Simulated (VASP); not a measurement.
# SrCd (Pmmm) in VASP: a series of runs

Runs on SrCd. Level: PBEsol. Tasks: single point.

Everything below comes from runs of VASP 6.6.1. Logs are shortened: lines on timing, memory, paths and dates and some standing lists are left out, and cuts for length are marked.

## 1. The cell of the first run

It takes space group Pmmm (No. 47, orthorhombic). The conventional cell has a = 3.703 Å, b = 4.003 Å, c = 4.303 Å, α = 90.00°, β = 90.00°, γ = 90.00°. Within 4.6 Å of Sr (site symmetry mmm) lie 8 Cd at 3.47 Å and 6 Sr at 3.70 to 4.30 Å. Cd (site symmetry mmm) has 8 Sr at 3.47 Å and 6 Cd at 3.70 to 4.30 Å within 4.6 Å.

## 2. Single point, PBEsol (strain -0.0750 x Voigt [1, -1, 0, 0, 0, 0])

INCAR

```
SYSTEM = SrCd
ALGO = Fast
EDIFF = 1E-6
ENCUT = 520
GGA = PS
ISIF = 2
ISMEAR = 0
LASPH = .TRUE.
LCHARG = .TRUE.
LELF = .TRUE.
LREAL = .FALSE.
LVHAR = .TRUE.
LWAVE = .FALSE.
NBANDS = 18
NELM = 80
PREC = Accurate
SIGMA = 0.15
```

KPOINTS

```
k-points
0
G
  12 12 12
  0 0 0
```

POSCAR

```
SrCd
1.0
    3.7027750000      0.0000000000      0.0000000000
    0.0000000000      4.3032250000      0.0000000000
    0.0000000000      0.0000000000      4.0030000000
Sr Cd
1 1
Direct
    0.5000000000      0.5000000000      0.5000000000
    0.0000000000      0.0000000000      0.0000000000
```

Potentials or basis: VASP PAW PBE potentials, release 64 (Sr_sv, Cd).

On the command line:

```
$ cat potpaw_PBE.64/Sr_sv/POTCAR potpaw_PBE.64/Cd/POTCAR > POTCAR
$ mpirun -np 1 vasp_std > vasp.out
```

OUTCAR:

```text
SYSTEM = SrCd
   EDIFF = 1E-6
   ENCUT = 520
   GGA = PS
   ISIF = 2
   ISMEAR = 0
   LASPH = .TRUE.
   LREAL = .FALSE.
   NELM = 80
   PREC = Accurate

 ion  position               nearest neighbor table
   1  0.500  0.500  0.500-   2 3.47   2 3.47   2 3.47   2 3.47   2 3.47   2 3.47   2 3.47   2 3.47

   2  0.000  0.000  0.000-   1 3.47   1 3.47   1 3.47   1 3.47   1 3.47   1 3.47   1 3.47   1 3.47

  LATTYP: Found a simple orthorhombic cell.
 ALAT       =     3.7027750000
 B/A-ratio  =     1.0810810811
 C/A-ratio  =     1.1621621622

  Lattice vectors:

 A1 = (  -3.7027750000,   0.0000000000,   0.0000000000)
 A2 = (   0.0000000000,   0.0000000000,   4.0030000000)
 A3 = (   0.0000000000,   4.3032250000,   0.0000000000)

Analysis of symmetry for initial positions (statically):
=====================================================================
 Subroutine PRICEL returns:
 Original cell was already a primitive cell.

 Routine SETGRP: Setting up the symmetry group for a
 simple orthorhombic supercell.

 Subroutine GETGRP returns: Found  8 space group operations
 (whereof  8 operations were pure point group operations)
 out of a pool of  8 trial point group operations.

The static configuration has the point symmetry D_2h.

Analysis of symmetry for dynamics (positions and initial velocities):
=====================================================================
 Subroutine PRICEL returns:
 Original cell was already a primitive cell.

 Routine SETGRP: Setting up the symmetry group for a
 simple orthorhombic supercell.

 Subroutine GETGRP returns: Found  8 space group operations
 (whereof  8 operations were pure point group operations)
 out of a pool of  8 trial point group operations.

The dynamic configuration has the point symmetry D_2h.

 Subroutine INISYM returns: Found  8 space group operations
 (whereof  8 operations are pure point group operations),
 and found     1 'primitive' translations

----------------------------------------------------------------------------------------

                                     Primitive cell

  volume of cell :      63.7833

  direct lattice vectors                    reciprocal lattice vectors
     3.702775000  0.000000000  0.000000000     0.270067719  0.000000000  0.000000000
     0.000000000  4.303225000  0.000000000     0.000000000  0.232383852  0.000000000
     0.000000000  0.000000000  4.003000000     0.000000000  0.000000000  0.249812641

  length of vectors
     3.702775000  4.303225000  4.003000000     0.270067719  0.232383852  0.249812641

  position of ions in fractional coordinates (direct lattice)
     0.500000000  0.500000000  0.500000000
     0.000000000  0.000000000  0.000000000

  ion indices of the primitive-cell ions
   primitive index   ion index
                 1           1
                 2           2

----------------------------------------------------------------------------------------

 KPOINTS: k-points

Automatic generation of k-mesh.
 Grid dimensions read from file:
 generate k-points for:   12   12   12

 Generating k-lattice:

  Cartesian coordinates                     Fractional coordinates (reciprocal lattice)
     0.022505643  0.000000000  0.000000000     0.083333333  0.000000000  0.000000000
     0.000000000  0.019365321  0.000000000     0.000000000  0.083333333  0.000000000
     0.000000000  0.000000000  0.020817720     0.000000000  0.000000000  0.083333333

  Length of vectors
     0.022505643  0.019365321  0.020817720

  Shift w.r.t. Gamma in fractional coordinates (k-lattice)
     0.000000000  0.000000000  0.000000000

 Subroutine IBZKPT returns following result:
 ===========================================

 Found    343 irreducible k-points:

 Following reciprocal coordinates:
            Coordinates               Weight
  0.000000  0.000000  0.000000      1.000000
  0.083333  0.000000  0.000000      2.000000
  0.166667  0.000000  0.000000      2.000000
  0.250000  0.000000  0.000000      2.000000
  0.333333  0.000000  0.000000      2.000000
  0.416667  0.000000  0.000000      2.000000
[... 16 lines left out ...]
  0.083333  0.250000  0.000000      4.000000
  0.166667  0.250000  0.000000      4.000000
 [... further k-points ...]
   k-points           NKPTS =    343   k-points in BZ     NKDIM =    343   number of bands    NBANDS=     18
   number of dos      NEDOS =    301   number of ions     NIONS =      2
   total plane-waves  NPLWV =  26880
   dimension x,y,z NGX =    28 NGY =   32 NGZ =   30
   dimension x,y,z NGXF=    56 NGYF=   64 NGZF=   60
   ions per type =               1   1
   NGX,Y,Z   is equivalent  to a cutoff of  12.57, 12.36, 12.46 a.u.
   NGXF,Y,Z  is equivalent  to a cutoff of  25.14, 24.73, 24.92 a.u.
 SYSTEM =  SrCd
   PREC   = accura    normal or accurate (medium, high low for compatibility)
   ISTART =      0    job   : 0-new  1-cont  2-samecut
   ICHARG =      2    charge: 1-file 2-atom 10-const
   ISPIN  =      1    spin polarized calculation?
   LNONCOLLINEAR =      F non collinear calculations
   LSORBIT =      F    spin-orbit coupling
   LASPH  =      T    aspherical Exc in radial PAW
   ENCUT  =  520.0 eV  38.22 Ry    6.18 a.u.   6.88  8.00  7.44*2*pi/ulx,y,z
   NELM   =     80;   NELMIN=  2; NELMDL= -5     # of ELM steps
   EDIFF  = 0.1E-05   stopping-criterion for ELM
   LREAL  =      F    real-space projection
   EDIFFG = 0.1E-04   stopping-criterion for IOM
   NSW    =      0    number of steps for IOM
   IBRION =     -1    ionic relax: 0-MD 1-quasi-New 2-CG
   NFREE  =      0    steps in history (QN), initial steepest desc. (CG)
   ISIF   =      2    stress and relaxation
   ISYM   =      2    0-nonsym 1-usesym 2-fastsym
   POTIM  = 0.5000    time-step for ionic-motion
   TEBEG  =    0.0;   TEEND  =   0.0 temperature during run
   PSTRESS=    0.0 pullay stress
   NELECT =      22.0000    total number of electrons
   NUPDOWN=      -1.0000    fix difference up-down
   EMIN   =  10.00;   EMAX   =-10.00  energy-range for DOS
   EFERMI =   0.00;   METHOD = LEGACY
   ISMEAR =     0;   SIGMA  =   0.15  broadening in eV -4-tet -1-fermi 0-gaus
   EFERMI_NEDOS =   21; number of points for ismear=-14 and -15
   IALGO  =     68    algorithm
   IMIX   =      4    mixing-type and parameters
     AMIX     =   0.40;   BMIX     =  1.00
     AMIX_MAG =   1.60;   BMIX_MAG =  1.00
  volume/ion in A,a.u.               =      31.89       215.22
  Fermi-wavevector in a.u.,A,eV,Ry     =   1.148101  2.169596 17.934326  1.318136
  Thomas-Fermi vector in A             =   2.284778
   LORBIT       =      0    0 simple, 1 ext, 2 COOP (PROOUT), +10 PAW based schemes
   GGA     = PS    functional components
   LHFCALC =     F    Hartree Fock is set to
   AEXX    =    0.0000 exact exchange contribution
   IVDW    =     0    specifies the selected vdW correction
   LEPSILON=     F    determine dielectric tensor
   LRPA    =     F    only Hartree local field effects (RPA)
 non-spin polarized calculation
 RMM-DIIS sequential band-by-band and
 Gauss-broadening in eV      SIGMA  =   0.15
  energy-cutoff  :      520.00
  volume of cell :       63.78
 maximum number of plane-waves:      1744
 NGX is ok and might be reduce to    28
   NGX = 13   NGY = 17   NGZ = 15

 number of electron      21.9999998 magnetization

 Free energy of the ion-electron system (eV)
  ---------------------------------------------------
  ext. energy  EPLUGINS =         0.00000000
  ---------------------------------------------------
  free energy    TOTEN  =        -3.63765739 eV

  energy without entropy =       -3.62161984  energy(sigma->0) =       -3.62963862

 E-fermi :   2.1657     XC(G=0):  -9.3105

 val. band max:        2.1624501930   @ k =   0.1667   0.3333   0.3333
 cond. band min:       2.1680567062   @ k =   0.1667   0.2500   0.2500
 fundamental gap:      0.0056065132
 Fermi energy:         2.1657438441

 k-point     1 :       0.0000    0.0000    0.0000
  band No.  band energies     occupation
      1     -33.5277      2.00000
      2     -15.5196      2.00000
      3     -15.4754      2.00000
      4     -15.4163      2.00000
      5      -6.4557      2.00000
      6      -6.4119      2.00000
[... 10 lines left out ...]
     17       7.6479      0.00000
     18       7.8448      0.00000

 k-point     2 :       0.0833    0.0000    0.0000
  band No.  band energies     occupation
      1     -33.5256      2.00000
      2     -15.5166      2.00000
      3     -15.4726      2.00000
      4     -15.4474      2.00000
      5      -6.4375      2.00000
      6      -6.4084      2.00000
[... 10 lines left out ...]
     17       7.6687      0.00000
     18       8.0247      0.00000

 k-point     3 :       0.1667    0.0000    0.0000
  band No.  band energies     occupation
      1     -33.5199      2.00000
      2     -15.5310      2.00000
      3     -15.5084      2.00000
      4     -15.4650      2.00000
      5      -6.4048      2.00000
      6      -6.3819      2.00000
[... 10 lines left out ...]
     17       8.0006      0.00000
     18       8.4575      0.00000

 k-point     4 :       0.2500    0.0000    0.0000
  band No.  band energies     occupation
      1     -33.5121      2.00000
      2     -15.6424      2.00000
      3     -15.4973      2.00000
      4     -15.4545      2.00000
      5      -6.3924      2.00000
      6      -6.3142      2.00000
[... 10 lines left out ...]
     17       8.5091      0.00000
     18       9.0468      0.00000

 k-point     5 :       0.3333    0.0000    0.0000
  band No.  band energies     occupation
      1     -33.5043      2.00000
      2     -15.7507      2.00000
      3     -15.4861      2.00000
      4     -15.4440      2.00000
      5      -6.3814      2.00000
      6      -6.3171      2.00000
[... 10 lines left out ...]
     17       9.1737      0.00000
     18       9.7810      0.00000

 k-point     6 :       0.4167    0.0000    0.0000
  band No.  band energies     occupation
      1     -33.4985      2.00000
      2     -15.8283      2.00000
      3     -15.4778      2.00000
      4     -15.4362      2.00000
      5      -6.3735      2.00000
      6      -6.3331      2.00000
[... 10 lines left out ...]
     17       9.3077      0.00000
     18       9.9567      0.00000

 k-point     7 :       0.5000    0.0000    0.0000
  band No.  band energies     occupation
      1     -33.4964      2.00000
      2     -15.8563      2.00000
      3     -15.4748      2.00000
      4     -15.4334      2.00000
      5      -6.3706      2.00000
      6      -6.3389      2.00000
[... 10 lines left out ...]
     17       9.5015      0.00000
     18      10.2863      0.00000

 k-point     8 :       0.0000    0.0833    0.0000
  band No.  band energies     occupation
      1     -33.5274      2.00000
      2     -15.5285      2.00000
      3     -15.4750      2.00000
      4     -15.4159      2.00000
      5      -6.4540      2.00000
      6      -6.4050      2.00000
[... 10 lines left out ...]
     17       7.8446      0.00000
     18       8.2868      0.00000
[... 229 lines left out ...]
     17       8.0211      0.00000
     18      10.0854      0.00000

 k-point    20 :       0.4167    0.1667    0.0000
  band No.  band energies     occupation
      1     -33.4974      2.00000
      2     -15.8224      2.00000
      3     -15.5045      2.00000
      4     -15.4333      2.00000
      5      -6.3598      2.00000
      6      -6.3569      2.00000
[... 10 lines left out ...]
     17       8.4171      0.00000
     18       9.6532      0.00000

 k-point    21 :       0.5000    0.1667    0.0000
  band No.  band energies     occupation
      1     -33.4953      2.00000
      2     -15.8502      2.00000
      3     -15.5010      2.00000
      4     -15.4303      2.00000
      5      -6.3641      2.00000
      6      -6.3571      2.00000
[... 10 lines left out ...]
     17       8.8472      0.00000
     18      10.1369      0.00000

 k-point    22 :       0.0000    0.2500    0.0000
  band No.  band energies     occupation
      1     -33.5253      2.00000
      2     -15.5853      2.00000
      3     -15.4724      2.00000
      4     -15.4134      2.00000
      5      -6.4444      2.00000
      6      -6.3581      2.00000
[... 10 lines left out ...]
     17       8.9255      0.00000
     18       9.8200      0.00000

 k-point    23 :       0.0833    0.2500    0.0000
  band No.  band energies     occupation
      1     -33.5232      2.00000
      2     -15.5815      2.00000
      3     -15.4694      2.00000
      4     -15.4436      2.00000
      5      -6.4282      2.00000
      6      -6.3536      2.00000
[... 10 lines left out ...]
     17       9.1105      0.00000
     18       9.2574      0.00000

 k-point    24 :       0.1667    0.2500    0.0000
  band No.  band energies     occupation
      1     -33.5175      2.00000
      2     -15.5715      2.00000
      3     -15.5248      2.00000
      4     -15.4612      2.00000
      5      -6.3919      2.00000
      6      -6.3340      2.00000
[... 10 lines left out ...]
     17       8.2419      0.00000
     18       9.7369      0.00000

 [... further k-points ...]

------------------------ aborting loop because EDIFF is reached ----------------------------------------

  FORCE on cell =-STRESS in cart. coord.  units (eV):
  Direction    XX          YY          ZZ          XY          YZ          ZX
  --------------------------------------------------------------------------------------
  -------------------------------------------------------------------------------------
  Total        0.6614355     -0.7337459     -0.2929085      0.0000000      0.0000000      0.0000000
  in kB       16.6146468    -18.4310175     -7.3575908      0.0000000      0.0000000      0.0000000
  external PRESSURE =      -3.0579872 kB  Pullay stress =       0.0000000 kB

 VOLUME and BASIS-vectors are now :
 -----------------------------------------------------------------------------
  energy-cutoff  :      520.00
  volume of cell :       63.78
      direct lattice vectors                 reciprocal lattice vectors
     3.702775000  0.000000000  0.000000000     0.270067719  0.000000000  0.000000000
     0.000000000  4.303225000  0.000000000     0.000000000  0.232383852  0.000000000
     0.000000000  0.000000000  4.003000000     0.000000000  0.000000000  0.249812641

 POSITION                                       TOTAL-FORCE (eV/Angst)
 -----------------------------------------------------------------------------------
      1.85139      2.15161      2.00150         0.000000      0.000000      0.000000
      0.00000      0.00000      0.00000         0.000000      0.000000      0.000000
 -----------------------------------------------------------------------------------
    total drift:                               -0.000000      0.000000      0.000000

  FREE ENERGIE OF THE ION-ELECTRON SYSTEM (eV)
  ---------------------------------------------------
  free  energy   TOTEN  =        -3.6376573917 eV

  energy  without entropy=       -3.6216198412  energy(sigma->0) =       -3.62963862
```

Wall time 7.7 min (1 thread of Intel Xeon 8259CL, shared host); peak memory 0.5 GiB.

Results:

```yaml
Free_energy: -3.6377 eV
Pressure: -0.3 GPa
Band_gap_on_the_k_mesh: zero (bands 11 and 12 overlap by 1.94 eV)
```

Stress tensor (GPa, compression positive):
```
 1.66  0.00  0.00
 0.00 -1.84  0.00
 0.00  0.00 -0.74
```

Caveat: the cell differs from its parent crystal (strain -0.0750 x Voigt [1, -1, 0, 0, 0, 0]); the PAW data sets were made with another functional, which shifts forces and pressure a little.

## 3. Single point, PBEsol (strain +0.0562 x Voigt [1, -1, 0, 0, 0, 0])

INCAR

```
SYSTEM = SrCd
  PREC = Accurate
  ENCUT = 520
  EDIFF = 1E-6
  ISMEAR = 0
  SIGMA = 0.15
  LREAL = .False.
  LASPH = .True.
  NELM = 60
  ALGO = Fast
  ISIF = 2
  LWAVE = .False.
  LCHARG = .False.
  GGA = PS
  NBANDS = 18
```

KPOINTS

```
regular mesh
0
Gamma
  12 12 12
  0 0 0
```

POSCAR

```
SrCd
1.0
    4.2279686000      0.0000000000      0.0000000000
    0.0000000000      3.7780314000      0.0000000000
    0.0000000000      0.0000000000      4.0030000000
Sr Cd
1 1
Direct
    0.5000000000      0.5000000000      0.5000000000
    0.0000000000      0.0000000000      0.0000000000
```

Potentials or basis: VASP PAW PBE potentials, release 64 (Sr_sv, Cd).

On the command line:

```
$ cat potpaw_PBE.64/Sr_sv/POTCAR potpaw_PBE.64/Cd/POTCAR > POTCAR
$ mpirun -np 1 vasp_std > vasp.out
```

Wall time 7.2 min (1 thread of Intel Xeon 8259CL, shared host); peak memory 0.5 GiB.

The run converged. Its results:

* Free energy: -3.6598 eV
* Pressure: -0.4 GPa
* Band gap on the k mesh: zero (bands 11 and 12 overlap by 1.98 eV)

Stress tensor (GPa, compression positive):
```
-1.43  0.00  0.00
 0.00  0.99  0.00
 0.00  0.00 -0.65
```

Levels at points of the mesh, in eV from the Fermi level:
| k point | band 8 | band 9 | band 10 | band 11 | band 12 | band 13 | band 14 | band 15 |
| --- | --- | --- | --- | --- | --- | --- | --- | --- |
| (0.00, 0.00, 0.00) | -8.43 | -8.41 | -5.83 | 1.23 | 1.34 | 3.15 | 4.02 | 4.98 |
| (0.50, 0.00, 0.00) | -8.44 | -8.40 | -3.91 | -2.58 | 1.58 | 2.22 | 3.01 | 5.35 |
| (0.00, 0.50, 0.00) | -8.45 | -8.37 | -3.23 | -2.26 | 1.62 | 1.90 | 2.27 | 5.12 |
| (0.50, 0.50, 0.00) | -8.50 | -8.30 | -3.08 | -0.15 | 0.20 | 1.14 | 3.59 | 4.12 |
| (0.00, 0.00, 0.50) | -8.42 | -8.42 | -3.61 | -2.43 | 1.58 | 1.67 | 3.02 | 5.38 |
| (0.50, 0.00, 0.50) | -8.47 | -8.34 | -3.39 | -0.25 | -0.09 | 0.81 | 4.23 | 4.44 |
| (0.00, 0.50, 0.50) | -8.48 | -8.28 | -2.83 | 0.09 | 0.28 | 1.42 | 3.32 | 3.63 |
| (0.50, 0.50, 0.50) | -8.34 | -8.27 | -0.83 | -0.77 | -0.71 | -0.68 | 4.60 | 4.66 |

Caveat: the cell differs from its parent crystal (strain +0.0562 x Voigt [1, -1, 0, 0, 0, 0]); the PAW data sets were made with another functional, which shifts forces and pressure a little.

(Part 1 of 2 ends here.)
